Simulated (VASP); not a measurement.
Wanted: the native input for a VASP 6.6.1 run.

```
Task                   : single point
Functional             : PBEsol
Potentials or basis    : VASP PAW PBE potentials, release 64 (Ta_pv, O)
Cutoff                 : 520 eV
k mesh                 : 10 × 10 × 6
Occupations            : gaussian, width 0.03 eV
Spin                   : no spin polarisation
Dipole correction      : no
Further INCAR settings : ALGO = Normal; EDIFF = 1e-06; NBANDS = 35
```

The structure of Ta2O5 lies in POSCAR:

```
Ta2O5
1.0
    3.6699850995      0.0000000000      0.0000000000
    0.0000000000      3.8590866788      0.0000000000
    0.0000000000      0.0000000000      6.4334824007
Ta O
2 5
Direct
    0.4215635114      0.0336353096      0.4945801683
   -0.0159829248      0.0350315704     -0.0064800255
    0.5269400361      0.4600014419      0.4930767794
    0.0057627965     -0.0115071528      0.6805589710
    0.0120164026      0.4870680046      0.0327879616
    0.5114282317     -0.0158029177     -0.0161700821
    0.0382719465      0.0115737440      0.3216462273
```

This cell differs from its parent crystal: atoms moved at random.

One way to write it, as run:

INCAR

```
SYSTEM = Ta2O5
PREC = Accurate ; ENCUT = 520
EDIFF = 1E-6 ; ISMEAR = 0
SIGMA = 0.03 ; LREAL = .FALSE.
LASPH = .TRUE. ; NELM = 100
ALGO = Normal ; ISIF = 2
LWAVE = .FALSE. ; LCHARG = .FALSE.
GGA = PS ; NBANDS = 35
```

KPOINTS

```
regular mesh
0
G
  10 10 6
  0 0 0
```

Potentials or basis: VASP PAW PBE potentials, release 64 (Ta_pv, O).

Launch:

```bash
$ cat potpaw_PBE.64/Ta_pv/POTCAR potpaw_PBE.64/O/POTCAR > POTCAR
$ mpirun -np 1 vasp_std > vasp.out
```

It gave:

| Quantity | Value |
| --- | --- |
| Pressure | 17.0 GPa |
| Largest force | 6.639 eV/Å |
| Band gap on the k mesh | 2.11 eV |

Caveat: the cell differs from its parent crystal (atoms moved at random); the stress differs along the axes, from 9 to 21 GPa; the PAW data sets were made with another functional, which shifts forces and pressure a little; spin-orbit coupling is left out, which moves the levels of the heavy elements.

Run time: 5.8 min on 1 thread of Intel(R) Xeon(R) 6975P-C (Granite Rapids) (shared host), peak memory 0.75 GiB.
